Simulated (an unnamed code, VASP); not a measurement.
# TiNi3 (P6_3/mmc): VASP beside the unnamed code

Wanted: the spread between two codes on one cell, functional and k mesh. The two relaxations start from unlike cells of this crystal (the structure described is the unnamed code's start), so only their ends are compared.

Calculated with the unnamed code; plane waves, with VASP 6.6.1 beside it; PBEsol.

### 1. The structure

The structure is hexagonal, space group P6_3/mmc (No. 194). Conventional cell: a = 5.054 Å, b = 5.054 Å, c = 8.231 Å, α = 90.00°, β = 90.00°, γ = 120.00°. Nearest to Ti lie 12 Ni at 2.52 to 2.53 Å. Nearest to Ti lie 12 Ni at 2.53 to 2.55 Å. Nearest to Ni lie 8 Ni at 2.51 to 2.53 Å and 4 Ti at 2.52 to 2.53 Å. Ni has 8 Ni at 2.44 to 2.61 Å and 4 Ti at 2.53 to 2.55 Å nearest. Farther neighbours are not listed.

Coordinates:

```xyz
16
Lattice="5.0536 0.0000 0.0000 -2.5268 4.3765 0.0000 0.0000 0.0000 8.2314" Properties=species:S:1:pos:R:3 pbc="T T T"
Ti    2.5268    1.4588    6.1736
Ti    0.0000    2.9177    2.0579
Ti   -2.5268    4.3765    4.1157
Ti   -2.5268    4.3765    0.0000
Ni    1.2634    2.1883    0.0000
Ni    0.0000    4.3765    4.1157
Ni    2.5268    2.8697    2.0579
Ni   -1.2218    3.6231    6.1736
Ni    1.2218    3.6231    6.1736
Ni    1.3050    0.7534    2.0579
Ni    3.7486    0.7534    2.0579
Ni    0.0000    1.5069    6.1736
Ni   -1.2634    2.1883    0.0000
Ni   -1.2634    2.1883    4.1157
Ni    1.2634    2.1883    4.1157
Ni    0.0000    4.3765    0.0000
```

### 2. VASP: relaxation of cell and atoms, PBEsol

The relaxed volume is the usual yardstick between codes: in a stiff, nearly cubic crystal its relative difference is about their pressure difference at one cell divided by the bulk modulus.

Lines of VASP's logs that name or quote its potential files are left out.

The input, INCAR:

```
SYSTEM = TiNi3
PREC = Accurate
ENCUT = 600
EDIFF = 1E-07
NELM = 120
ISMEAR = -1
SIGMA = 0.05
LREAL = .FALSE.
ALGO = Normal
GGA = PS
NBANDS = 104
LASPH = .TRUE.
LORBIT = 11
LWAVE = .FALSE.
LCHARG = .FALSE.
ISIF = 3
IBRION = 2
NSW = 80
EDIFFG = -0.005
GGA_COMPAT = .FALSE.
NELMIN = 4
KPAR = 4
```

The input, POSCAR:

```
TiNi3
1.0
    5.0315363662      0.0000000025      0.0000000000
   -2.5157686787      4.3574384634      0.0000000000
    0.0000000000      0.0000000000      8.2144665646
Ti Ni
4 12
Direct
    0.6666667326      0.3333332673      0.7500000000
    0.3333333992      0.6666666007      0.2500000000
    0.0000000659      0.9999999340      0.5000000000
    0.0000000659      0.9999999340      0.0000000000
    0.5000000659      0.4999999340      0.0000000000
    0.5000000659      0.9999999340      0.5000000000
    0.8281290073      0.6562578168      0.2500000000
    0.1718711245      0.8281288754      0.7500000000
    0.6562579488      0.8281288754      0.7500000000
    0.3437421831      0.1718709926      0.2500000000
    0.8281290073      0.1718709926      0.2500000000
    0.1718711245      0.3437420511      0.7500000000
    0.0000000659      0.4999999340      0.0000000000
    0.0000000659      0.4999999340      0.5000000000
    0.5000000659      0.4999999340      0.5000000000
    0.5000000659      0.9999999340      0.0000000000
```

The input, KPOINTS:

```
Automatic mesh
0
Gamma
9 9 5
0 0 0
```

The projector-augmented-wave data sets are Ti_sv and Ni (PBE family, release 64).

Command:

```console
> mpirun -np 4 vasp_std
```

Numbers of over 12 decimals in the logs are rounded to 6 here.

The log of the run:

```text
[banner, memory and clock lines left out]
running    4 mpi-ranks, on    1 nodes
 distrk:  each k-point on    1 cores,    4 groups
 distr:  one band on    1 cores,    1 groups

 POSCAR found type information on POSCAR TiNi
 POSCAR found :  2 types and      16 ions
|                                                                             |
|               ----> ADVICE to this user running VASP <----                  |
|                                                                             |
|     You enforced a specific xc type in the INCAR file but a different       |
|     [... a line on the potential file left out ...]
|     I HOPE YOU KNOW WHAT YOU ARE DOING!                                     |
|                                                                             |

 LDA part: xc-table for (Slater+PW92), standard interpolation
 POSCAR, INCAR and KPOINTS ok, starting setup
 FFT: planning ... GRIDC
 FFT: planning ... GRID_SOFT
 FFT: planning ... GRID
 WAVECAR not read
 entering main loop
       N       E                     dE             d eps       ncg     rms          rms(c)
DAV:   1     0.189718137087E+04    0.18972E+04   -0.79290E+04  7488   0.253E+03
DAV:   2     0.153993875268E+03   -0.17432E+04   -0.16920E+04  7488   0.605E+02
DAV:   3    -0.103311512371E+03   -0.25731E+03   -0.23598E+03  8200   0.238E+02
DAV:   4    -0.133338468921E+03   -0.30027E+02   -0.29411E+02 12272   0.685E+01
DAV:   5    -0.135496426580E+03   -0.21580E+01   -0.21540E+01 11136   0.153E+01    0.444E+01
DAV:   6    -0.130994448538E+03    0.45020E+01   -0.20656E+02  8216   0.104E+02    0.357E+01
DAV:   7    -0.121085508958E+03    0.99089E+01   -0.95493E+01 10024   0.723E+01    0.299E+01
DAV:   8    -0.116172977744E+03    0.49125E+01   -0.31984E+01 11008   0.487E+01    0.103E+01
DAV:   9    -0.116117611346E+03    0.55366E-01   -0.99258E+00 11248   0.409E+01    0.956E+00
DAV:  10    -0.115236997113E+03    0.88061E+00   -0.27412E+00 12024   0.228E+01    0.302E+00
DAV:  11    -0.115269814093E+03   -0.32817E-01   -0.10511E+00 10672   0.531E+00    0.282E+00
DAV:  12    -0.115313782345E+03   -0.43968E-01   -0.33341E-01 10488   0.323E+00    0.255E+00
DAV:  13    -0.115251232266E+03    0.62550E-01   -0.10585E-01 10120   0.187E+00    0.133E+00
DAV:  14    -0.115231142770E+03    0.20089E-01   -0.51879E-02 10256   0.109E+00    0.519E-01
DAV:  15    -0.115227104597E+03    0.40382E-02   -0.14708E-02 10672   0.479E-01    0.123E-01
DAV:  16    -0.115227090845E+03    0.13752E-04   -0.14249E-03  9448   0.237E-01    0.709E-02
DAV:  17    -0.115227075183E+03    0.15662E-04   -0.95579E-05 11240   0.612E-02    0.457E-02
DAV:  18    -0.115227075064E+03    0.11875E-06   -0.59505E-05  9560   0.571E-02    0.370E-02
DAV:  19    -0.115227071033E+03    0.40312E-05   -0.21048E-05 11064   0.377E-02    0.112E-02
DAV:  20    -0.115227070528E+03    0.50540E-06   -0.57868E-06  9304   0.141E-02    0.344E-03
DAV:  21    -0.115227070245E+03    0.28238E-06   -0.51897E-07  8152   0.399E-03    0.165E-03
DAV:  22    -0.115227070323E+03   -0.77893E-07   -0.97658E-08  4208   0.218E-03
   1 F= -.11522707E+03 E0= -.11521447E+03  d E =-.115227E+03
 curvature:   0.00 expect dE= 0.000E+00 dE for cont linesearch  0.000E+00
 trial: gam= 0.00000 g(F)=  0.508E-08 g(S)=  0.131E-03 ort = 0.000E+00 (trialstep = 0.100E+01)
 search vector abs. value=  0.131E-03
 bond charge predicted
       N       E                     dE             d eps       ncg     rms          rms(c)
DAV:   1    -0.115230393577E+03   -0.33233E-02   -0.53555E-02  8320   0.156E+00    0.543E-01
DAV:   2    -0.115236612418E+03   -0.62188E-02   -0.56348E-02 10416   0.172E+00    0.949E-01
DAV:   3    -0.115227249335E+03    0.93631E-02   -0.25220E-02 10000   0.136E+00    0.185E-01
DAV:   4    -0.115227201057E+03    0.48279E-04   -0.29839E-03 11440   0.470E-01    0.157E-01
DAV:   5    -0.115227097982E+03    0.10307E-03   -0.97813E-04 10872   0.521E-01    0.972E-02
DAV:   6    -0.115227043007E+03    0.54975E-04   -0.17472E-04 11240   0.196E-01    0.341E-02
DAV:   7    -0.115227051057E+03   -0.80500E-05   -0.83702E-05 11848   0.398E-02    0.208E-02
DAV:   8    -0.115227050896E+03    0.16117E-06   -0.10217E-05 11048   0.243E-02    0.157E-02
DAV:   9    -0.115227050246E+03    0.64941E-06   -0.23851E-06  9936   0.114E-02    0.989E-03
DAV:  10    -0.115227050010E+03    0.23605E-06   -0.24214E-06 10176   0.941E-03    0.213E-03
DAV:  11    -0.115227050024E+03   -0.13413E-07   -0.18618E-07  5704   0.347E-03
   2 F= -.11522705E+03 E0= -.11521446E+03  d E =0.202994E-04
 trial-energy change:    0.000020  1 .order    0.000003   -0.000131    0.000137
 step:   0.3959(harm=  0.4897)  dis= 0.00000  next Energy=  -115.227095 (dE=-0.249E-04)
 bond charge predicted
       N       E                     dE             d eps       ncg     rms          rms(c)
DAV:   1    -0.115228324365E+03   -0.12744E-02   -0.19641E-02  8320   0.943E-01    0.327E-01
DAV:   2    -0.115230613472E+03   -0.22891E-02   -0.20583E-02 10376   0.104E+00    0.579E-01
DAV:   3    -0.115227174164E+03    0.34393E-02   -0.92733E-03 10040   0.828E-01    0.113E-01
DAV:   4    -0.115227153921E+03    0.20243E-04   -0.11285E-03 11432   0.284E-01    0.953E-02
DAV:   5    -0.115227116350E+03    0.37570E-04   -0.35917E-04 10776   0.315E-01    0.598E-02
DAV:   6    -0.115227094982E+03    0.21368E-04   -0.66708E-05 11296   0.120E-01    0.208E-02
DAV:   7    -0.115227096825E+03   -0.18423E-05   -0.30729E-05 11840   0.243E-02    0.126E-02
DAV:   8    -0.115227096706E+03    0.11877E-06   -0.40117E-06 11136   0.148E-02    0.969E-03
DAV:   9    -0.115227096546E+03    0.16014E-06   -0.10336E-06  9192   0.720E-03    0.649E-03
DAV:  10    -0.115227096530E+03    0.15800E-07   -0.97482E-07  9336   0.602E-03
   3 F= -.11522710E+03 E0= -.11521450E+03  d E =-.262069E-04
 curvature:  -0.24 expect dE=-0.389E-07 dE for cont linesearch -0.530E-08
 trial: gam=-0.01181 g(F)=  0.796E-07 g(S)=  0.846E-07 ort = 0.172E-05 (trialstep = 0.879E+00)
 search vector abs. value=  0.142E-06
 reached required accuracy - stopping structural energy minimisation
```

OUTCAR, selected parts (step 2):

```text
ion  position               nearest neighbor table
   1  0.667  0.333  0.750-  13 2.52  14 2.52   6 2.52  16 2.52  15 2.52   5 2.52   8 2.52   8 2.52
                            12 2.52  12 2.52   9 2.52   9 2.52
   2  0.333  0.667  0.250-  13 2.52  14 2.52   6 2.52  16 2.52  15 2.52   5 2.52  11 2.52  11 2.52
                             7 2.52   7 2.52  10 2.52  10 2.52
   3  0.000  1.000  0.500-  15 2.52  15 2.52   6 2.52   6 2.52  14 2.52  14 2.52   9 2.54  10 2.54
                            12 2.54   7 2.54  11 2.54   8 2.54
   4  0.000  1.000  0.000-   5 2.52   5 2.52  16 2.52  16 2.52  13 2.52  13 2.52   9 2.54  10 2.54
                            12 2.54   7 2.54  11 2.54   8 2.54
   5  0.500  0.500  0.000-  12 2.50   7 2.50   9 2.50  10 2.50   2 2.52   1 2.52   4 2.52   4 2.52
                            13 2.52  13 2.52  16 2.52  16 2.52
   6  0.500  1.000  0.500-   8 2.50  11 2.50  10 2.50   9 2.50   1 2.52   2 2.52  14 2.52  14 2.52
                             3 2.52   3 2.52  15 2.52  15 2.52
   7  0.828  0.656  0.250-  10 2.44  11 2.44   5 2.50  15 2.50  14 2.50  13 2.50   2 2.52   2 2.52
                             3 2.54   4 2.54  10 2.59  11 2.59
   8  0.172  0.828  0.750-   9 2.44  12 2.44   6 2.50  16 2.50  14 2.50  13 2.50   1 2.52   1 2.52
                             4 2.54   3 2.54   9 2.59  12 2.59
   9  0.656  0.828  0.750-  12 2.44   8 2.44   5 2.50  15 2.50   6 2.50  16 2.50   1 2.52   1 2.52
                             3 2.54   4 2.54  12 2.59   8 2.59
  10  0.344  0.172  0.250-   7 2.44  11 2.44   5 2.50  15 2.50   6 2.50  16 2.50   2 2.52   2 2.52
                             4 2.54   3 2.54   7 2.59  11 2.59
  11  0.828  0.172  0.250-  10 2.44   7 2.44   6 2.50  16 2.50  14 2.50  13 2.50   2 2.52   2 2.52
                             4 2.54   3 2.54  10 2.59   7 2.59
  12  0.172  0.344  0.750-   9 2.44   8 2.44   5 2.50  15 2.50  14 2.50  13 2.50   1 2.52   1 2.52
                             4 2.54   3 2.54   9 2.59   8 2.59
  13  0.000  0.500  0.000-   8 2.50  11 2.50   7 2.50  12 2.50   1 2.52   2 2.52  16 2.52  16 2.52
                             5 2.52   5 2.52   4 2.52   4 2.52
  14  0.000  0.500  0.500-   8 2.50  11 2.50   7 2.50  12 2.50   1 2.52   2 2.52   6 2.52   6 2.52
                            15 2.52  15 2.52   3 2.52   3 2.52
  15  0.500  0.500  0.500-  12 2.50   7 2.50   9 2.50  10 2.50   2 2.52   1 2.52   3 2.52   3 2.52
                            14 2.52  14 2.52   6 2.52   6 2.52
  16  0.500  1.000  0.000-   8 2.50  11 2.50  10 2.50   9 2.50   1 2.52   2 2.52  13 2.52  13 2.52
                             4 2.52   4 2.52   5 2.52   5 2.52

  LATTYP: Found a hexagonal cell.
 ALAT       =     5.0315363662
 C/A-ratio  =     1.6325960833

 Subroutine GETGRP returns: Found 24 space group operations
 (whereof 12 operations were pure point group operations)

The static configuration has the point symmetry D_3d.
 The point group associated with its full space group is D_6h.

 Found     36 irreducible k-points:

   k-points           NKPTS =     36   k-points in BZ     NKDIM =     36   number of bands    NBANDS=    104

   dimension x,y,z NGX =    40 NGY =   40 NGZ =   70
   dimension x,y,z NGXF=    80 NGYF=   80 NGZF=  140

   ENCUT  =  600.0 eV  44.10 Ry    6.64 a.u.  10.05 10.05 16.41*2*pi/ulx,y,z

   NELECT =     168.0000    total number of electrons

 k-points in reciprocal lattice and weights: Automatic mesh
   0.00000000  0.00000000  0.00000000       0.002
   0.11111111 -0.00000000  0.00000000       0.015
   0.22222222  0.00000000  0.00000000       0.015
   0.33333333  0.00000000  0.00000000       0.015
   0.44444444  0.00000000  0.00000000       0.015
   0.11111111  0.11111111  0.00000000       0.015
   0.22222222  0.11111111  0.00000000       0.030
   0.33333333  0.11111111  0.00000000       0.030
   0.44444444  0.11111111  0.00000000       0.015
[...]
0.33333333  0.22222222  0.40000000       0.059
   0.33333333  0.33333333  0.40000000       0.010

 average (electrostatic) potential at core
       1 -70.7057       2 -70.7057       3 -70.5937       4 -70.5937       5 -80.9781
       6 -80.9781       7 -80.9705       8 -80.9705       9 -80.9705      10 -80.9705
      11 -80.9705      12 -80.9705      13 -80.9781      14 -80.9781      15 -80.9781
      16 -80.9781

 E-fermi :  10.3748

 k-point     1 :       0.0000    0.0000    0.0000
  band No.  band energies     occupation
    ...
     78       9.8873      1.99988
     79       9.9150      1.99980
     80       9.9150      1.99980
     81       9.9408      1.99966
     82      10.2100      1.92852
     83      10.7751      0.00067
     84      10.7751      0.00067
     85      10.8813      0.00008
     86      10.8813      0.00008
     87      11.1015      0.00000
    ...

 k-point     2 :       0.1111   -0.0000    0.0000
  band No.  band energies     occupation
    ...
     78       9.7801      1.99999
     79       9.8135      1.99997
     80       9.8152      1.99997
     81       9.9179      1.99978
     82      10.0876      1.99362
     83      10.5368      0.07532
     84      10.7824      0.00058
     85      10.8015      0.00039
     86      10.8775      0.00009
     87      10.9542      0.00002
    ...

 k-point     3 :       0.2222    0.0000    0.0000
  band No.  band energies     occupation
    ...
     79       9.6117      2.00000
     80       9.6779      2.00000
     81       9.8165      1.99997
     82       9.8978      1.99986
     83       9.9775      1.99929
     84      10.4485      0.37246
     85      10.6116      0.01738
     86      10.9770      0.00001
     87      11.0693      0.00000
     88      11.1441      0.00000
    ...

  Total       -0.0033656     -0.0033656      0.0023276      0.0000000      0.0000000      0.0000000
  in kB       -0.0299536     -0.0299536      0.0207155      0.0000000      0.0000000      0.0000000
  external PRESSURE =      -0.0130639 kB  Pullay stress =       0.0000000 kB

  energy-cutoff  :      600.00
  volume of cell :      180.02
      direct lattice vectors                 reciprocal lattice vectors
     5.030795848  0.000000003  0.000000000     0.198775707  0.114763226  0.000000000
    -2.515398420  4.356797156  0.000000000    -0.000000000  0.229526408  0.000000000
     0.000000000 -0.000000000  8.213340102     0.000000000  0.000000000  0.121753146

 POSITION                                       TOTAL-FORCE (eV/Angst)
 -----------------------------------------------------------------------------------
      2.51540      1.45227      6.16001         0.000000     -0.000000      0.000000
      0.00000      2.90453      2.05334         0.000000      0.000000      0.000000
     -2.51540      4.35680      4.10667         0.000000      0.000000      0.000000
     -2.51540      4.35680      0.00000         0.000000      0.000000      0.000000
      1.25770      2.17840      0.00000         0.000000      0.000000      0.000000
      0.00000      4.35680      4.10667         0.000000     -0.000000      0.000000
      2.51540      2.85918      2.05334        -0.000000      0.000525      0.000000
     -1.21843      3.60799      6.16001        -0.000454      0.000262     -0.000000
      1.21843      3.60799      6.16001         0.000454      0.000262      0.000000
      1.29697      0.74881      2.05334        -0.000454     -0.000262     -0.000000
      3.73383      0.74881      2.05334         0.000454     -0.000262      0.000000
      0.00000      1.49761      6.16001         0.000000     -0.000525      0.000000
     -1.25770      2.17840      0.00000        -0.000000      0.000000      0.000000
     -1.25770      2.17840      4.10667         0.000000     -0.000000      0.000000
      1.25770      2.17840      4.10667         0.000000     -0.000000      0.000000
      0.00000      4.35680      0.00000         0.000000     -0.000000      0.000000
 -----------------------------------------------------------------------------------
    total drift:                               -0.002384      0.001378     -0.000143

  FREE ENERGIE OF THE ION-ELECTRON SYSTEM (eV)
  ---------------------------------------------------
  free  energy   TOTEN  =      -115.2270965300 eV

  energy  without entropy=     -115.2019058737  energy(sigma->0) =     -115.21450120

 reached required accuracy - stopping structural energy minimisation

 total charge
# of ion       s       p       d       tot
------------------------------------------
    1        2.270   6.196   1.912  10.377
    2        2.270   6.196   1.912  10.377
    3        2.256   6.197   1.904  10.357
    4        2.256   6.197   1.904  10.357
    5        0.548   0.542   8.374   9.464
    6        0.548   0.542   8.374   9.464
    7        0.543   0.552   8.362   9.457
    8        0.543   0.552   8.362   9.457
    9        0.543   0.552   8.362   9.457
   10        0.543   0.552   8.362   9.457
   11        0.543   0.552   8.362   9.457
   12        0.543   0.552   8.362   9.457
   13        0.548   0.542   8.374   9.464
   14        0.548   0.542   8.374   9.464
   15        0.548   0.542   8.374   9.464
   16        0.548   0.542   8.374   9.464
--------------------------------------------------
tot         15.603  31.344 108.049 154.996

[... 3 further parts left out ...]
```

This run has no spin polarisation, so a moment on Ni, if there is one, isn't seen.

[end of part 1 of 2]

[Lines on the potential files, build, host, timing and source positions are cut from VASP's logs without a mark.]

[Logs are printed without paths, hosts, clocks, repeated set-up lines and the standing remarks that a program may print on its own settings, such as how far it seeks lower states.]

[Hosts, paths, dates, database ids (printed as entryN), source tags and the programs' standing remarks are cut or masked in the printed files.]

[VASP runs that did not converge can be left out without a line of their own.]
